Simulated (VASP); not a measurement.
BeCo: work function with PBE

Slab: BeCo, a slab with vacuum.

```
CELL_PARAMETERS angstrom
2.60600 0.00000 0.00000
0.00000 3.68544 0.00000
0.00000 0.00000 24.21360
ATOMIC_POSITIONS crystal
Be 0.00000 0.50000 0.30974
Be 0.00000 0.00000 0.38585
Be 0.00000 0.50000 0.46195
Be 0.00000 0.00000 0.53805
Be 0.00000 0.50000 0.61415
Be 0.00000 0.00000 0.69026
Co 0.50000 0.00000 0.30974
Co 0.50000 0.50000 0.38585
Co 0.50000 0.00000 0.46195
Co 0.50000 0.50000 0.53805
Co 0.50000 0.00000 0.61415
Co 0.50000 0.50000 0.69026
```

The cell isn't the ideal one: the (1 1 0) slab of BeCo, cut from the database cell, not relaxed.

| Item | Value |
| --- | --- |
| Program | VASP 6.6.1 |
| Task | work function |
| Functional | PBE |
| Potentials or basis | VASP PAW PBE potentials, release 64 (Be, Co) |
| Cutoff | 520 eV |
| k mesh | 10 × 7 × 1 |
| Occupations | gaussian, width 0.05 eV |
| Spin | collinear spin, ferromagnetic start |
| Starting moments | [0.0, 0.0, 0.0, 0.0, 0.0, 0.0, 2.0, 2.0, 2.0, 2.0, 2.0, 2.0] μB |
| Dipole correction | yes |
| Further INCAR settings | ALGO = Fast; EDIFF = 1e-07 |

| Property | Result |
| --- | --- |
| Largest force | 0.329 eV/Å |
| Band gap on the k mesh | none (metal or under the smearing width) |
| Net moment | 2.77 μB per cell |
| Site moments | Be -0.04, -0.03, -0.01; Co +0.91, +0.45, +0.16 μB |
| Valence electrons inside the program's atomic spheres | Be 1.06, 1.16, 1.17; Co 8.24, 8.45 |
| Work function of the upper face | 4.95 eV |
| Work function of the lower face | 4.95 eV |

Forces in eV/Å, atoms in the order of the input:
```
Be   0.000  0.000  0.259
Be   0.000  0.000  0.142
Be   0.000  0.000 -0.007
Be   0.000  0.000  0.007
Be   0.000  0.000 -0.142
Be   0.000  0.000 -0.259
Co   0.000  0.000  0.188
Co   0.000  0.000 -0.329
Co   0.000  0.000 -0.028
Co   0.000  0.000  0.028
Co   0.000  0.000  0.329
Co   0.000  0.000 -0.188
```

Levels at points of the mesh, in eV from the Fermi level:
Spin up:
```
           k point  band 32  band 33  band 34  band 35  band 36  band 37
(0.00, 0.00, 0.00)    -0.60    -0.44    -0.34    -0.31    -0.28    -0.19
(0.50, 0.00, 0.00)     0.31     0.43     1.14     1.16     1.20     1.43
```
Spin down:
```tsv
k point	band 29	band 30	band 31	band 32	band 33	band 34
(0.00, 0.00, 0.00)	-0.20	-0.14	-0.02	0.06	0.15	0.17
(0.50, 0.00, 0.00)	0.18	0.31	0.47	0.69	0.75	1.33
```

Run time: 26 min on 1 thread of Intel(R) Xeon(R) Platinum 8488C (Sapphire Rapids), with other jobs on the host, peak memory 0.62 GiB.
